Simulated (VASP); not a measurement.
# NiTe2 (Melonite) (P-3m1) in VASP: a series of runs

Runs on NiTe2 (Melonite). Level: PBEsol. Tasks: single point.

All numbers are computed with VASP 6.6.1; they aren't measurements. Logs are shortened: lines on timing, memory, paths and dates and some standing lists are left out, and cuts for length are marked.

## Step 1: The structure

Symmetry: P-3m1, No. 164, trigonal system. Conventional cell: a = 3.700 Å, b = 3.700 Å, c = 5.076 Å, α = 90.00°, β = 90.00°, γ = 120.00°. Ni (site symmetry -3m) has 6 Te at 2.48 Å as nearest neighbours. Around Te (site symmetry 3m) lie 3 Ni at 2.48 Å.

## Step 2: Single point, PBEsol, collinear spin, typed start

INCAR reads:

```
  ALGO = Normal
  EDIFF = 1E-6
  ENCUT = 520
  GGA = PS
  ISIF = 2
  ISMEAR = 1
  ISPIN = 2
  LASPH = True
  LCHARG = True
  LELF = True
  LMAXMIX = 4
  LORBIT = 11
  LREAL = False
  LVHAR = True
  LWAVE = False
  MAGMOM = 2 0 0
  NBANDS = 22
  NELM = 150
  PREC = Accurate
  SIGMA = 0.15
```

KPOINTS reads:

```
k-points
0
Gamma
  8 8 5
```

POSCAR reads:

```
NiTe2
1.0
    3.6999344136      0.0000000000      0.0000000000
   -1.8499672068      3.2042371140      0.0000000000
    0.0000000000      0.0000000000      5.0760301966
Ni Te
1 2
Direct
    0.0000000000      0.0000000000      0.0000000000
    0.3333333333      0.6666666667      0.2500000000
    0.6666666667      0.3333333333      0.7500000000
```

Potentials or basis: VASP PAW PBE potentials, release 64 (Ni, Te).

The run is started by

```
cat potpaw_PBE.64/Ni/POTCAR potpaw_PBE.64/Te/POTCAR > POTCAR
mpirun -np 1 vasp_std > vasp.out
```

OUTCAR:

```text
EDIFF = 1E-6
   ENCUT = 520
   GGA = PS
   ISIF = 2
   ISMEAR = 1
   ISPIN = 2
   LASPH = True
   LORBIT = 11
   LREAL = False
   NELM = 150
   PREC = Accurate

 ion  position               nearest neighbor table
   1  0.000  0.000  0.000-   2 2.48   3 2.48   3 2.48   2 2.48   3 2.48   2 2.48
   2  0.333  0.667  0.250-   1 2.48   1 2.48   1 2.48   3 3.32   3 3.32   3 3.32   3 3.32   3 3.32
                             3 3.32
   3  0.667  0.333  0.750-   1 2.48   1 2.48   1 2.48   2 3.32   2 3.32   2 3.32   2 3.32   2 3.32
                             2 3.32

  LATTYP: Found a hexagonal cell.
 ALAT       =     3.6999344136
 C/A-ratio  =     1.3719243719

  Lattice vectors:

 A1 = (   3.6999344136,   0.0000000000,   0.0000000000)
 A2 = (  -1.8499672068,   3.2042371140,   0.0000000000)
 A3 = (   0.0000000000,   0.0000000000,   5.0760301966)

Analysis of symmetry for initial positions (statically):
=====================================================================
 Subroutine PRICEL returns:
 Original cell was already a primitive cell.

 Routine SETGRP: Setting up the symmetry group for a
 hexagonal supercell.

 Subroutine GETGRP returns: Found 12 space group operations
 (whereof 12 operations were pure point group operations)
 out of a pool of 24 trial point group operations.

The static configuration has the point symmetry D_3d.

Analysis of symmetry for dynamics (positions and initial velocities):
=====================================================================
 Subroutine PRICEL returns:
 Original cell was already a primitive cell.

 Routine SETGRP: Setting up the symmetry group for a
 hexagonal supercell.

 Subroutine GETGRP returns: Found 12 space group operations
 (whereof 12 operations were pure point group operations)
 out of a pool of 24 trial point group operations.

The dynamic configuration has the point symmetry D_3d.

Analysis of structural, dynamic, and magnetic symmetry:
=====================================================================
 Subroutine PRICEL returns:
 Original cell was already a primitive cell.

 Routine SETGRP: Setting up the symmetry group for a
 hexagonal supercell.

 Subroutine GETGRP returns: Found 12 space group operations
 (whereof 12 operations were pure point group operations)
 out of a pool of 24 trial point group operations.

The overall configuration has the point symmetry D_3d.

 Subroutine INISYM returns: Found 12 space group operations
 (whereof 12 operations are pure point group operations),
 and found     1 'primitive' translations
[... 122 lines left out ...]
   GGA     = PS    functional components
   LHFCALC =     F    Hartree Fock is set to
   AEXX    =    0.0000 exact exchange contribution
   IVDW    =     0    specifies the selected vdW correction
   LEPSILON=     F    determine dielectric tensor
   LRPA    =     F    only Hartree local field effects (RPA)
 spin polarized calculation
 Methfessel and Paxton  Order N= 1 SIGMA  =   0.15
  energy-cutoff  :      520.00
  volume of cell :       60.18
 maximum number of plane-waves:      1634
   NGX = 13   NGY = 13   NGZ = 19

 number of electron      22.0000011 magnetization       0.0009812

 number of electron      22.0000011 magnetization      -0.0006278

 Free energy of the ion-electron system (eV)
  ---------------------------------------------------
  ext. energy  EPLUGINS =         0.00000000
  ---------------------------------------------------
  free energy    TOTEN  =       -13.81013292 eV

  energy without entropy =      -13.80684212  energy(sigma->0) =      -13.80903599

 E-fermi :   9.8246     XC(G=0): -11.1676

 val. band max:        9.7920157658   @ k =   0.0000   0.0000   0.4000
 cond. band min:       9.8365470374   @ k =   0.0000   0.3750   0.4000
 fundamental gap:      0.0445312716
 Fermi energy:         9.8246186510

 spin component 1

 k-point     1 :       0.0000    0.0000    0.0000
  band No.  band energies     occupation
      1      -4.9998      1.00000
      2      -0.8648      1.00000
      3       2.8256      1.00000
      4       5.6265      1.00000
      5       5.6265      1.00000
      6       7.2236      1.00000
[... 589 lines left out ...]
     21      22.6001      0.00000
     22      23.6263      0.00000

 [... further k-points ...]

 spin component 2

 k-point     1 :       0.0000    0.0000    0.0000
  band No.  band energies     occupation
      1      -5.0000      1.00000
      2      -0.8649      1.00000
      3       2.8255      1.00000
      4       5.6264      1.00000
      5       5.6264      1.00000
      6       7.2235      1.00000
[... 589 lines left out ...]
     21      22.6000      0.00000
     22      23.6262      0.00000

 [... further k-points ...]

------------------------ aborting loop because EDIFF is reached ----------------------------------------

  FORCE on cell =-STRESS in cart. coord.  units (eV):
  Direction    XX          YY          ZZ          XY          YZ          ZX
  --------------------------------------------------------------------------------------
  -------------------------------------------------------------------------------------
  Total        4.1933138      4.1933136      3.0026035     -0.0000000      0.0000000      0.0000000
  in kB      111.6413502    111.6413446     79.9402868     -0.0000000      0.0000000      0.0000000
  external PRESSURE =     101.0743272 kB  Pullay stress =       0.0000000 kB

 VOLUME and BASIS-vectors are now :
 -----------------------------------------------------------------------------
  energy-cutoff  :      520.00
  volume of cell :       60.18
      direct lattice vectors                 reciprocal lattice vectors
     3.699934414  0.000000000  0.000000000     0.270275061  0.156043383  0.000000000
    -1.849967207  3.204237114  0.000000000     0.000000000  0.312086766  0.000000000
     0.000000000  0.000000000  5.076030197     0.000000000  0.000000000  0.197004344

 POSITION                                       TOTAL-FORCE (eV/Angst)
 -----------------------------------------------------------------------------------
      0.00000      0.00000      0.00000        -0.000000      0.000000      0.000000
     -0.00000      2.13616      1.26901        -0.000000      0.000000      0.835029
      1.84997      1.06808      3.80702         0.000000      0.000000     -0.835029
 -----------------------------------------------------------------------------------
    total drift:                               -0.000000     -0.000000     -0.000000

  FREE ENERGIE OF THE ION-ELECTRON SYSTEM (eV)
  ---------------------------------------------------
  free  energy   TOTEN  =       -13.8101329193 eV

  energy  without entropy=      -13.8068421184  energy(sigma->0) =      -13.80903599

 total charge

# of ion       s       p       d       tot
------------------------------------------
    1        0.494   0.619   8.480   9.593
    2        1.404   1.902   0.088   3.394
    3        1.404   1.902   0.088   3.394
--------------------------------------------------
tot          3.303   4.423   8.655  16.380

 magnetization (x)

# of ion       s       p       d       tot
------------------------------------------
    1       -0.000  -0.000  -0.000  -0.000
    2       -0.000  -0.000  -0.000  -0.000
    3       -0.000  -0.000  -0.000  -0.000
--------------------------------------------------
tot         -0.000  -0.000  -0.000  -0.000
```

OSZICAR:

```text
N       E                     dE             d eps       ncg     rms          rms(c)
DAV:   1     0.119822697618E+03    0.11982E+03   -0.89034E+03  3520   0.951E+02
DAV:   2    -0.543127210718E+01   -0.12525E+03   -0.11758E+03  3706   0.215E+02
DAV:   3    -0.143289286226E+02   -0.88977E+01   -0.87370E+01  4412   0.613E+01
DAV:   4    -0.145233187953E+02   -0.19439E+00   -0.19419E+00  4260   0.876E+00
DAV:   5    -0.145292010765E+02   -0.58823E-02   -0.58820E-02  4334   0.166E+00    0.185E+01
DAV:   6    -0.185957950402E+02   -0.40666E+01   -0.30282E+01  4144   0.932E+01    0.218E+01
DAV:   7    -0.138628838652E+02    0.47329E+01   -0.75815E+00  4576   0.636E+01    0.596E+00
DAV:   8    -0.139441366840E+02   -0.81253E-01   -0.14991E+00  4916   0.179E+01    0.455E+00
DAV:   9    -0.138143905808E+02    0.12975E+00   -0.71387E-01  4206   0.132E+01    0.207E+00
DAV:  10    -0.138138451407E+02    0.54544E-03   -0.21659E-02  4684   0.130E+00    0.137E+00
DAV:  11    -0.138111649487E+02    0.26802E-02   -0.39487E-03  4564   0.974E-01    0.740E-01
DAV:  12    -0.138103088215E+02    0.85613E-03   -0.19327E-03  5000   0.615E-01    0.337E-01
DAV:  13    -0.138102024624E+02    0.10636E-03   -0.23425E-04  5322   0.154E-01    0.169E-01
DAV:  14    -0.138101337722E+02    0.68690E-04   -0.12758E-04  4516   0.188E-01    0.461E-02
DAV:  15    -0.138101336127E+02    0.15959E-06   -0.35988E-05  5498   0.807E-02    0.174E-02
DAV:  16    -0.138101329193E+02    0.69334E-06   -0.63853E-06  4198   0.327E-02
   1 F= -.13810133E+02 E0= -.13809036E+02  d E =-.329080E-02  mag=    -0.0001
```

Wall time 99 s (1 thread of Intel Xeon Platinum 8488C (Sapphire Rapids), shared host); peak memory 0.25 GiB.

Results:

- Free energy: -13.8101 eV
- Pressure: 10.1 GPa
- Largest force: 0.835 eV/Å
- Band gap on the k mesh: none (metal or under the smearing width)
- Net moment: 0.00 μB per cell
- Valence electrons inside the program's atomic spheres: Ni 9.59; Te 3.39

Forces on the atoms (eV/Å):
```
Ni   0.000  0.000  0.000
Te   0.000  0.000  0.835
Te   0.000  0.000 -0.835
```

Levels at points of the mesh, in eV from the Fermi level:
Spin up:
```csv
k point,band 7,band 8,band 9,band 10,band 11,band 12,band 13,band 14,band 15,band 16
"(0.00, 0.00, 0.00)",-2.60,-2.02,0.46,0.46,1.12,1.12,2.83,3.55,6.27,6.58
"(0.50, 0.00, 0.00)",-3.61,-3.31,-2.40,-2.35,-2.01,-0.14,2.43,3.17,6.02,6.05
```
Spin down:
| k point | band 7 | band 8 | band 9 | band 10 | band 11 | band 12 | band 13 | band 14 | band 15 | band 16 |
| --- | --- | --- | --- | --- | --- | --- | --- | --- | --- | --- |
| (0.00, 0.00, 0.00) | -2.60 | -2.02 | 0.46 | 0.46 | 1.12 | 1.12 | 2.83 | 3.55 | 6.27 | 6.58 |
| (0.50, 0.00, 0.00) | -3.61 | -3.31 | -2.40 | -2.35 | -2.01 | -0.14 | 2.43 | 3.17 | 6.02 | 6.05 |

Caveat: the starting moments collapsed, and a magnetic state may lie lower; the PAW data sets were made with another functional, which shifts forces and pressure a little.

## Step 3: Single point, PBEsol, collinear spin, typed start

This run uses another cell than the first one, of 20.97 Å³/atom, 1.045 times its volume.

INCAR reads:

```
  PREC = Accurate
  ENCUT = 520
  EDIFF = 1E-6
  ISMEAR = 1
  SIGMA = 0.15
  LREAL = False
  LASPH = True
  NELM = 150
  ALGO = Normal
  ISIF = 2
  LWAVE = False
  LCHARG = False
  ISPIN = 2
  MAGMOM = 2 0 0
  LORBIT = 11
  LMAXMIX = 4
  GGA = PS
  NBANDS = 22
```

KPOINTS reads:

```
Automatic mesh
0
Gamma
  8 8 5
```

POSCAR reads:

```
NiTe2
1.0
    3.7551654580      0.0000000000      0.0000000000
   -1.8775827290      3.2520686004      0.0000000000
    0.0000000000      0.0000000000      5.1518030125
Ni Te
1 2
Direct
    0.0000000000      0.0000000000      0.0000000000
    0.3333333333      0.6666666667      0.2500000000
    0.6666666667      0.3333333333      0.7500000000
```

Potentials or basis: VASP PAW PBE potentials, release 64 (Ni, Te).

The run is started by

```
cat potpaw_PBE.64/Ni/POTCAR potpaw_PBE.64/Te/POTCAR > POTCAR
mpirun -np 1 vasp_std > vasp.out
```

It took 76 s on 1 thread of Intel Xeon Platinum 8488C (Sapphire Rapids), shared host; peak memory 0.25 GiB.

The run converged. Its results:

```
Free energy                                           : -13.9346 eV
Pressure                                              : 4.5 GPa
Largest force                                         : 0.436 eV/Å
Band gap on the k mesh                                : none (metal or under the smearing width)
Net moment                                            : 0.00 μB per cell
Valence electrons inside the program's atomic spheres : Ni 9.49; Te 3.36
```

Forces in eV/Å, atoms in the order of the input:
```
Ni   0.000  0.000  0.000
Te   0.000  0.000  0.436
Te   0.000  0.000 -0.436
```

Stress tensor (GPa, compression positive):
```
5.24 0.00 0.00
0.00 5.24 0.00
0.00 0.00 3.15
```

Levels at points of the mesh, in eV from the Fermi level:
Spin up:
```
           k point  band 8  band 9  band 10  band 11  band 12  band 13  band 14  band 15
(0.00, 0.00, 0.00)   -1.87    0.42     0.42     1.07     1.07     2.67     3.55     6.00
(0.50, 0.00, 0.00)   -3.13   -2.21    -2.17    -1.91    -0.09     2.29     3.23     5.93
```
Spin down:
```
           k point  band 7  band 8  band 9  band 10  band 11  band 12  band 13  band 14  band 15  band 16
(0.00, 0.00, 0.00)   -2.40   -1.87    0.42     0.42     1.07     1.07     2.67     3.55     6.00     6.53
(0.50, 0.00, 0.00)   -3.39   -3.13   -2.21    -2.17    -1.91    -0.09     2.29     3.23     5.93     5.97
```

Caveat: the starting moments collapsed, and a magnetic state may lie lower; the PAW data sets were made with another functional, which shifts forces and pressure a little. The run has no spin-orbit coupling, so splittings on Te are missing.
